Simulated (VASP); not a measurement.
# SiC with r2SCAN + rVV10: from relaxation to properties

Aim: relax SiC with r2SCAN + rVV10, compute its properties on that cell and hold them against experiment. The steps: full relaxation (r2SCAN + rVV10), single point with fields (r2SCAN + rVV10), bands along the symmetry lines (r2SCAN + rVV10), density of states (r2SCAN + rVV10) and vibrations at Γ (r2SCAN + rVV10). Left out of this account: 1 further run (core levels: core levels are not valid at this level). The start is a computed cell from the Materials Project.

Method: r2SCAN with rVV10; plane waves and PAW (Si, C), in VASP 6.6.1.

The experiments to compare with:

“Stress distribution at the AlN/SiC heterointerface probed by Raman spectroscopy” (2020, arxiv:2011.13693) reports for SiC, 4H, by confocal polarized Raman, 532 nm, back-scattering (standard unstressed 4H-SiC reference sample): Raman mode (E2 TO (x=1/2), unstressed) 775.86 cm⁻¹ [Used as the zero-stress reference for the stress analysis; the passage does not describe …]; Raman mode (A1 TO (x=1) as labelled in the paper, unstressed) 781.83 cm⁻¹ [Zero-stress reference, sample or spot not described; the paper's x=1 label is doubtful …]; Raman mode (E1 TO (x=0), unstressed) 796.78 cm⁻¹ [Used as the zero-stress reference for the stress analysis; the passage does not describe …].

### 1. The structure

Before any relaxation, the start is as follows. The structure is hexagonal, space group P6_3mc (No. 186). The conventional cell has a = 3.076 Å, b = 3.076 Å, c = 10.071 Å, α = 90.00°, β = 90.00°, γ = 120.00°. Si has 4 C at 1.88 to 1.89 Å nearest. Nearest to C lie 4 Si at 1.88 to 1.89 Å. C has 4 Si at 1.88 to 1.89 Å nearest. Farther neighbours are not listed.

### 2. Full relaxation (r2SCAN + rVV10)

The start need not lie at this functional's minimum. ISIF = 3 frees volume, shape and positions, and EDIFFG sets the threshold on forces and stress at which the search stops. r2SCAN adds the kinetic-energy density, costs more than a GGA and is run with LASPH. LUSE_VDW switches on a nonlocal correlation term for dispersion.

Contents of INCAR:

```
SYSTEM = SiC
PREC = Accurate
ENCUT = 520
EDIFF = 1E-06
NELM = 100
ISMEAR = 0
SIGMA = 0.05
LREAL = .FALSE.
ALGO = Normal
METAGGA = R2SCAN
LUSE_VDW = .TRUE.
IVDW_NL = 2
BPARAM = 11.95
CPARAM = 0.0093
LASPH = .TRUE.
NBANDS = 24
LORBIT = 11
LWAVE = .FALSE.
LCHARG = .FALSE.
KPAR = 4
IBRION = 2
NSW = 60
ISIF = 3
EDIFFG = -0.01
```

Contents of POSCAR:

```
SiC
1.0
    3.0756941497      0.0000000000      0.0000000000
   -1.5378470748      2.6636292679      0.0000000000
    0.0000000000      0.0000000000     10.0706464800
Si C
4 4
Direct
    0.6666666700      0.3333333300      0.9378419800
    0.3333333300      0.6666666700      0.4378419800
    0.0000000000      0.0000000000      0.6878943800
    0.0000000000      0.0000000000      0.1878943800
    0.6666666700      0.3333333300      0.7498025900
    0.3333333300      0.6666666700      0.2498025900
    0.0000000000      0.0000000000      0.5004600500
    0.0000000000      0.0000000000      0.0004600500
```

Contents of KPOINTS:

```
Automatic mesh
0
Gamma
8 8 3
0 0 0
```

The projector-augmented-wave data sets are Si and C (PBE family, release 64).

On the command line:

```
mpirun -np 4 vasp_std
```

The log of the run:

```text
[banner, memory and clock lines left out]
running    4 mpi-ranks, on    1 nodes
 distrk:  each k-point on    1 cores,    4 groups
 distr:  one band on    1 cores,    1 groups

 POSCAR found type information on POSCAR SiC
 POSCAR found :  2 types and       8 ions
|                                                                             |
|               ----> ADVICE to this user running VASP <----                  |
|                                                                             |
|     You have switched on vdW-DFT.                                           |
|     This routine was written and supplied by Jiri Klimes. We recommend      |
|     that you carefully read and cite the following publications:            |
|       J. Klimes, D.R. Bowler, A. Michelides                                 |
|          J. Phys.: Cond Matt. 22 022201 (2010)                              |
|       J. Klimes, D.R. Bowler, A. Michelides                                 |
|          Phys. Rev. B. 83, 195131 (2011)                                    |
|     and references therein.                                                 |
|                                                                             |

|                                                                             |
|               ----> ADVICE to this user running VASP <----                  |
|                                                                             |
|     You enforced a specific xc type in the INCAR file but a different       |
|     [... a line on the potential file left out ...]
|     I HOPE YOU KNOW WHAT YOU ARE DOING!                                     |
|                                                                             |

 LDA part: xc-table for (None), standard interpolation
 POSCAR, INCAR and KPOINTS ok, starting setup
 FFT: planning ... GRIDC
 FFT: planning ... GRID_SOFT
 FFT: planning ... GRID
 WAVECAR not read
 entering main loop
       N       E                     dE             d eps       ncg     rms          rms(c)
Total rVV10 correction in eV:      0.2937795    37.6579475
Total rVV10 correction in eV:      0.2937795    37.6579475
Total rVV10 correction in eV:      0.2937795    37.6579475
Total rVV10 correction in eV:      0.2937795    37.6579475
DAV:   1     0.564661033626E+02    0.56466E+02   -0.15054E+04   960   0.125E+03
DAV:   2    -0.821201070081E+02   -0.13859E+03   -0.12972E+03  1336   0.202E+02
DAV:   3    -0.887913544711E+02   -0.66712E+01   -0.66310E+01  1280   0.433E+01
DAV:   4    -0.888752192366E+02   -0.83865E-01   -0.83808E-01  1224   0.572E+00
DAV:   5    -0.888768444721E+02   -0.16252E-02   -0.16249E-02  1272   0.741E-01    0.184E+01
Total rVV10 correction in eV:      0.3532226    37.6579475
Total rVV10 correction in eV:      0.3532226    37.6579475
Total rVV10 correction in eV:      0.3532226    37.6579475
Total rVV10 correction in eV:      0.3532226    37.6579475
DAV:   6    -0.767335068788E+02    0.12143E+02   -0.16883E+01  1216   0.193E+01    0.105E+01
Total rVV10 correction in eV:      0.3888511    37.6579476
Total rVV10 correction in eV:      0.3888511    37.6579476
Total rVV10 correction in eV:      0.3888511    37.6579476
Total rVV10 correction in eV:      0.3888511    37.6579476
DAV:   7    -0.768516998890E+02   -0.11819E+00   -0.24053E+00  1344   0.745E+00    0.455E+00
Total rVV10 correction in eV:      0.4094200    37.6579476
Total rVV10 correction in eV:      0.4094200    37.6579476
Total rVV10 correction in eV:      0.4094200    37.6579476
Total rVV10 correction in eV:      0.4094200    37.6579476
DAV:   8    -0.768824618816E+02   -0.30762E-01   -0.68658E-02  1176   0.172E+00    0.849E-01
Total rVV10 correction in eV:      0.4195436    37.6579476
Total rVV10 correction in eV:      0.4195436    37.6579476
Total rVV10 correction in eV:      0.4195436    37.6579476
Total rVV10 correction in eV:      0.4195436    37.6579476
DAV:   9    -0.768847398292E+02   -0.22779E-02   -0.87302E-03  1280   0.605E-01    0.242E-01
Total rVV10 correction in eV:      0.4194794    37.6579476
Total rVV10 correction in eV:      0.4194794    37.6579476
Total rVV10 correction in eV:      0.4194794    37.6579476
Total rVV10 correction in eV:      0.4194794    37.6579476
DAV:  10    -0.768848765876E+02   -0.13676E-03   -0.38910E-04  1208   0.112E-01    0.538E-02
Total rVV10 correction in eV:      0.4200769    37.6579476
Total rVV10 correction in eV:      0.4200769    37.6579476
Total rVV10 correction in eV:      0.4200769    37.6579476
Total rVV10 correction in eV:      0.4200769    37.6579476
DAV:  11    -0.768848956853E+02   -0.19098E-04   -0.63424E-05  1264   0.577E-02    0.116E-02
Total rVV10 correction in eV:      0.4200248    37.6579476
Total rVV10 correction in eV:      0.4200248    37.6579476
Total rVV10 correction in eV:      0.4200248    37.6579476
Total rVV10 correction in eV:      0.4200248    37.6579476
DAV:  12    -0.768848962503E+02   -0.56499E-06   -0.40027E-06  1192   0.125E-02
Total rVV10 correction in eV:      0.4200311    37.6579476
Total rVV10 correction in eV:      0.4200311    37.6579476
Total rVV10 correction in eV:      0.4200311    37.6579476
Total rVV10 correction in eV:      0.4200311    37.6579476
Total rVV10 correction in eV:      0.4200160    37.6579476
Total rVV10 correction in eV:      0.4200160    37.6579476
Total rVV10 correction in eV:      0.4200160    37.6579476
Total rVV10 correction in eV:      0.4200160    37.6579476
   1 F= -.76884896E+02 E0= -.76884896E+02  d E =-.768849E+02
 curvature:   0.00 expect dE= 0.000E+00 dE for cont linesearch  0.000E+00
 trial: gam= 0.00000 g(F)=  0.202E-05 g(S)=  0.570E-03 ort = 0.000E+00 (trialstep = 0.100E+01)
 search vector abs. value=  0.572E-03
 bond charge predicted
       N       E                     dE             d eps       ncg     rms          rms(c)
Total rVV10 correction in eV:      0.4198706    37.6579476
Total rVV10 correction in eV:      0.4198706    37.6579476
Total rVV10 correction in eV:      0.4198706    37.6579476
Total rVV10 correction in eV:      0.4198706    37.6579476
DAV:   1    -0.768849278928E+02   -0.32207E-04   -0.85854E-03  1184   0.604E-01    0.118E-01
Total rVV10 correction in eV:      0.4194024    37.6579476
Total rVV10 correction in eV:      0.4194024    37.6579476
Total rVV10 correction in eV:      0.4194024    37.6579476
Total rVV10 correction in eV:      0.4194024    37.6579476
DAV:   2    -0.768848948505E+02    0.33042E-04   -0.41529E-04  1232   0.121E-01    0.612E-02
Total rVV10 correction in eV:      0.4191002    37.6579476
Total rVV10 correction in eV:      0.4191002    37.6579476
Total rVV10 correction in eV:      0.4191002    37.6579476
Total rVV10 correction in eV:      0.4191002    37.6579476
DAV:   3    -0.768848777206E+02    0.17130E-04   -0.88907E-05  1208   0.461E-02    0.127E-02
Total rVV10 correction in eV:      0.4190831    37.6579476
Total rVV10 correction in eV:      0.4190831    37.6579476
Total rVV10 correction in eV:      0.4190831    37.6579476
Total rVV10 correction in eV:      0.4190831    37.6579476
DAV:   4    -0.768848768260E+02    0.89463E-06   -0.70492E-06  1264   0.137E-02
Total rVV10 correction in eV:      0.4190367    37.6579476
Total rVV10 correction in eV:      0.4190367    37.6579476
Total rVV10 correction in eV:      0.4190367    37.6579476
Total rVV10 correction in eV:      0.4190367    37.6579476
Total rVV10 correction in eV:      0.4190604    37.6579476
Total rVV10 correction in eV:      0.4190604    37.6579476
Total rVV10 correction in eV:      0.4190604    37.6579476
Total rVV10 correction in eV:      0.4190604    37.6579476
   2 F= -.76884877E+02 E0= -.76884877E+02  d E =0.194243E-04
 trial-energy change:    0.000019  1 .order    0.000022   -0.000572    0.000617
 step:   0.4813(harm=  0.4813)  dis= 0.00008  next Energy=   -76.885034 (dE=-0.138E-03)
 bond charge predicted
       N       E                     dE             d eps       ncg     rms          rms(c)
Total rVV10 correction in eV:      0.4191363    37.6579476
Total rVV10 correction in eV:      0.4191363    37.6579476
Total rVV10 correction in eV:      0.4191363    37.6579476
Total rVV10 correction in eV:      0.4191363    37.6579476
DAV:   1    -0.768850529962E+02   -0.17528E-03   -0.22842E-03  1168   0.310E-01    0.631E-02
Total rVV10 correction in eV:      0.4193723    37.6579476
Total rVV10 correction in eV:      0.4193723    37.6579476
Total rVV10 correction in eV:      0.4193723    37.6579476
Total rVV10 correction in eV:      0.4193723    37.6579476
DAV:   2    -0.768850464090E+02    0.65871E-05   -0.11012E-04  1224   0.622E-02    0.335E-02
Total rVV10 correction in eV:      0.4195261    37.6579476
Total rVV10 correction in eV:      0.4195261    37.6579476
Total rVV10 correction in eV:      0.4195261    37.6579476
Total rVV10 correction in eV:      0.4195261    37.6579476
DAV:   3    -0.768850417550E+02    0.46540E-05   -0.23848E-05  1160   0.237E-02    0.639E-03
Total rVV10 correction in eV:      0.4195322    37.6579476
Total rVV10 correction in eV:      0.4195322    37.6579476
Total rVV10 correction in eV:      0.4195322    37.6579476
Total rVV10 correction in eV:      0.4195322    37.6579476
DAV:   4    -0.768850407213E+02    0.10337E-05   -0.17665E-06   848   0.713E-03    0.284E-03
Total rVV10 correction in eV:      0.4195429    37.6579476
Total rVV10 correction in eV:      0.4195429    37.6579476
Total rVV10 correction in eV:      0.4195429    37.6579476
Total rVV10 correction in eV:      0.4195429    37.6579476
DAV:   5    -0.768850403705E+02    0.35083E-06   -0.41619E-07   624   0.400E-03
Total rVV10 correction in eV:      0.4195507    37.6579476
Total rVV10 correction in eV:      0.4195507    37.6579476
Total rVV10 correction in eV:      0.4195507    37.6579476
Total rVV10 correction in eV:      0.4195507    37.6579476
Total rVV10 correction in eV:      0.4195442    37.6579476
Total rVV10 correction in eV:      0.4195442    37.6579476
Total rVV10 correction in eV:      0.4195442    37.6579476
Total rVV10 correction in eV:      0.4195442    37.6579476
   3 F= -.76885040E+02 E0= -.76885040E+02  d E =-.144120E-03
 curvature:  -0.24 expect dE=-0.179E-07 dE for cont linesearch -0.341E-08
 trial: gam=-0.00485 g(F)=  0.572E-07 g(S)=  0.172E-07 ort = 0.285E-05 (trialstep = 0.896E+00)
 search vector abs. value=  0.604E-07
 reached required accuracy - stopping structural energy minimisation
```

The job ended after 1.8 min (4 MPI ranks of Intel Xeon 6975P-C (Granite Rapids), shared host; peak memory 1.5 GiB; 7.2 min of CPU time).

Lines that name or quote the potential files are left out of all logs, and their timing lines are given in words.

OUTCAR, selected parts (step 2):

```text
ion  position               nearest neighbor table
   1  0.667  0.333  0.938-   8 1.88   8 1.88   8 1.88   5 1.89   3 3.08   3 3.08   3 3.08   4 3.08
                             4 3.08   4 3.08
   2  0.333  0.667  0.438-   7 1.88   7 1.88   7 1.88   6 1.89   4 3.08   4 3.08   4 3.08   3 3.08
                             3 3.08   3 3.08
   3  0.000  0.000  0.688-   5 1.88   5 1.88   5 1.88   7 1.89   1 3.08   1 3.08   1 3.08   2 3.08
                             2 3.08   2 3.08
   4  0.000  0.000  0.188-   6 1.88   6 1.88   6 1.88   8 1.89   2 3.08   2 3.08   2 3.08   1 3.08
                             1 3.08   1 3.08
   5  0.667  0.333  0.750-   3 1.88   3 1.88   3 1.88   1 1.89
   6  0.333  0.667  0.250-   4 1.88   4 1.88   4 1.88   2 1.89
   7  0.000  0.000  0.500-   2 1.88   2 1.88   2 1.88   3 1.89
   8  0.000  0.000  0.000-   1 1.88   1 1.88   1 1.88   4 1.89

  LATTYP: Found a hexagonal cell.
 ALAT       =     3.0756941497
 C/A-ratio  =     3.2742678530

 Subroutine GETGRP returns: Found 12 space group operations
 (whereof  6 operations were pure point group operations)

The static configuration has the point symmetry C_3v.
 The point group associated with its full space group is C_6v.

 Found     20 irreducible k-points:

   k-points           NKPTS =     20   k-points in BZ     NKDIM =     20   number of bands    NBANDS=     24

   dimension x,y,z NGX =    24 NGY =   24 NGZ =   80
   dimension x,y,z NGXF=    48 NGYF=   48 NGZF=  160

   ENCUT  =  520.0 eV  38.22 Ry    6.18 a.u.   5.72  5.72 18.72*2*pi/ulx,y,z

   NELECT =      32.0000    total number of electrons

 k-points in reciprocal lattice and weights: Automatic mesh
   0.00000000  0.00000000  0.00000000       0.005
   0.12500000  0.00000000  0.00000000       0.031
   0.25000000  0.00000000  0.00000000       0.031
   0.37500000  0.00000000  0.00000000       0.031
   0.50000000  0.00000000  0.00000000       0.016
   0.12500000  0.12500000  0.00000000       0.031
   0.25000000  0.12500000  0.00000000       0.062
   0.37500000  0.12500000  0.00000000       0.062
   0.25000000  0.25000000  0.00000000       0.031
[...]
0.25000000  0.25000000  0.33333333       0.062
   0.37500000  0.25000000  0.33333333       0.062

 average (electrostatic) potential at core
       1 -83.2646       2 -83.2646       3 -83.2238       4 -83.2238       5 -46.5980
       6 -46.5980       7 -46.6611       8 -46.6611

 E-fermi :   8.3158

 k-point     1 :       0.0000    0.0000    0.0000
  band No.  band energies     occupation
    ...
     12       7.4928      2.00000
     13       7.4928      2.00000
     14       8.0538      2.00000
     15       8.1064      2.00000
     16       8.1064      2.00000
     17      13.7838      0.00000
     18      14.3772      0.00000
     19      15.0127      0.00000
     20      15.0284      0.00000
     21      15.6261      0.00000
    ...

 k-point     2 :       0.1250    0.0000    0.0000
  band No.  band energies     occupation
    ...
     12       7.0310      2.00000
     13       7.1161      2.00000
     14       7.1179      2.00000
     15       7.8620      2.00000
     16       7.9698      2.00000
     17      13.8904      0.00000
     18      14.5970      0.00000
     19      14.6833      0.00000
     20      15.3858      0.00000
     21      15.6680      0.00000
    ...

 k-point     3 :       0.2500    0.0000    0.0000
  band No.  band energies     occupation
    ...
     12       5.5363      2.00000
     13       6.3601      2.00000
     14       6.3997      2.00000
     15       7.2444      2.00000
     16       7.5306      2.00000
     17      12.3447      0.00000
     18      12.8684      0.00000
     19      13.6934      0.00000
     20      14.7846      0.00000
     21      15.4166      0.00000
    ...

  Total       -0.0011907     -0.0011907     -0.0001239     -0.0000000      0.0000000      0.0000000
  in kB       -0.0231582     -0.0231582     -0.0024097     -0.0000000      0.0000000      0.0000000
  external PRESSURE =      -0.0162420 kB  Pullay stress =       0.0000000 kB

  energy-cutoff  :      520.00
  volume of cell :       82.38
      direct lattice vectors                 reciprocal lattice vectors
     3.074117210 -0.000000000 -0.000000000     0.325296640  0.187810103  0.000000000
    -1.537058605  2.662263598  0.000000000     0.000000000  0.375620206  0.000000000
    -0.000000000  0.000000000 10.065404849     0.000000000  0.000000000  0.099350202

 POSITION                                       TOTAL-FORCE (eV/Angst)
 -----------------------------------------------------------------------------------
      1.53706      0.88742      9.43974         0.000000     -0.000000     -0.000522
     -0.00000      1.77484      4.40704        -0.000000      0.000000     -0.000522
     -0.00000     -0.00000      6.92387        -0.000000      0.000000      0.000131
     -0.00000      0.00000      1.89117         0.000000      0.000000      0.000131
      1.53706      0.88742      7.54708        -0.000000      0.000000     -0.000142
     -0.00000      1.77484      2.51437         0.000000     -0.000000     -0.000142
     -0.00000     -0.00000      5.03741         0.000000      0.000000      0.000533
     -0.00000      0.00000      0.00471        -0.000000     -0.000000      0.000533
 -----------------------------------------------------------------------------------
    total drift:                                0.000000      0.000000     -0.000709

  FREE ENERGIE OF THE ION-ELECTRON SYSTEM (eV)
  ---------------------------------------------------
  free  energy   TOTEN  =       -76.8850403705 eV

  energy  without entropy=      -76.8850403705  energy(sigma->0) =      -76.88504037

 reached required accuracy - stopping structural energy minimisation

 total charge
# of ion       s       p       d       tot
------------------------------------------
    1        0.702   0.983   0.000   1.685
    2        0.702   0.983   0.000   1.685
    3        0.703   0.980   0.000   1.683
    4        0.703   0.980   0.000   1.683
    5        0.851   1.718   0.000   2.568
    6        0.851   1.718   0.000   2.568
    7        0.851   1.716   0.000   2.566
    8        0.851   1.716   0.000   2.566
--------------------------------------------------
tot          6.212  10.793   0.000  17.005

[... 3 further parts left out ...]
```

CONTCAR:

```
SiC
   1.00000000000000
     3.0741172103250305   -0.0000000000000296   -0.0000000000000000
    -1.5370586051125663    2.6622635983410810    0.0000000000000000
    -0.0000000000000000    0.0000000000000000   10.0654048492409629
  Si              C
     4     4
Direct
     0.6666666699999979    0.3333333300000021    0.9378399626560240
     0.3333333300000021    0.6666666699999979    0.4378399626560240
     0.0000000000000000    0.0000000000000000    0.6878876851347665
     0.0000000000000000    0.0000000000000000    0.1878876851347665
     0.6666666699999979    0.3333333300000021    0.7498034696296318
     0.3333333300000021    0.6666666699999979    0.2498034696296318
     0.0000000000000000    0.0000000000000000    0.5004678825795849
     0.0000000000000000    0.0000000000000000    0.0004678825795849
```

The gap is read on the k-mesh alone, so it is an upper bound where the band edges lie off the mesh. The PAW data sets were made with PBE, which is usual practice but a small mismatch for other functionals. The run keeps the 12 symmetry operations of its start, so it cannot find a distortion of lower symmetry.

Little changed from the start: no atom moved by 0.005 Å and no cell edge by 0.1 %.

This step gave:

| Quantity | Value |
| --- | --- |
| electrons | 32 |
| bands | 24 |
| irreducible k points | 20 |
| symmetry operations | 12 |
| free energy (TOTEN) | -76.8850 eV |
| Fermi energy | 8.316 eV |
| pressure | -0.001624 GPa |
| metallic | no |
| valence top at k | 0, 0, 0 |
| conduction bottom at k | 0.5, 0, 0 |
| least direct gap at k | 0.5, 0, 0 |
| SCF cycles over all ionic steps | 21 |
| gap on the k-mesh | 2.577 eV |
| least direct gap on the k-mesh | 3.758 eV |

It ends with a largest force of 0.001 eV/Å and a pressure of 0.00 GPa.

[end of part 1 of 5]

[Lines on the potential files, build, host, timing and source positions are cut from VASP's logs without a mark.]

[Logs are printed without paths, hosts, clocks, repeated set-up lines and the standing remarks that a program may print on its own settings, such as how far it seeks lower states.]

[Hosts, paths, dates, database ids (printed as entryN), source tags and the programs' standing remarks are cut or masked in the printed files.]

[A measured line is paired with the nearest computed mode of its activity, which favours agreement.]

[In band tables of VASP the shares of atoms and orbitals are scaled to a sum of 1 inside the atoms' spheres.]
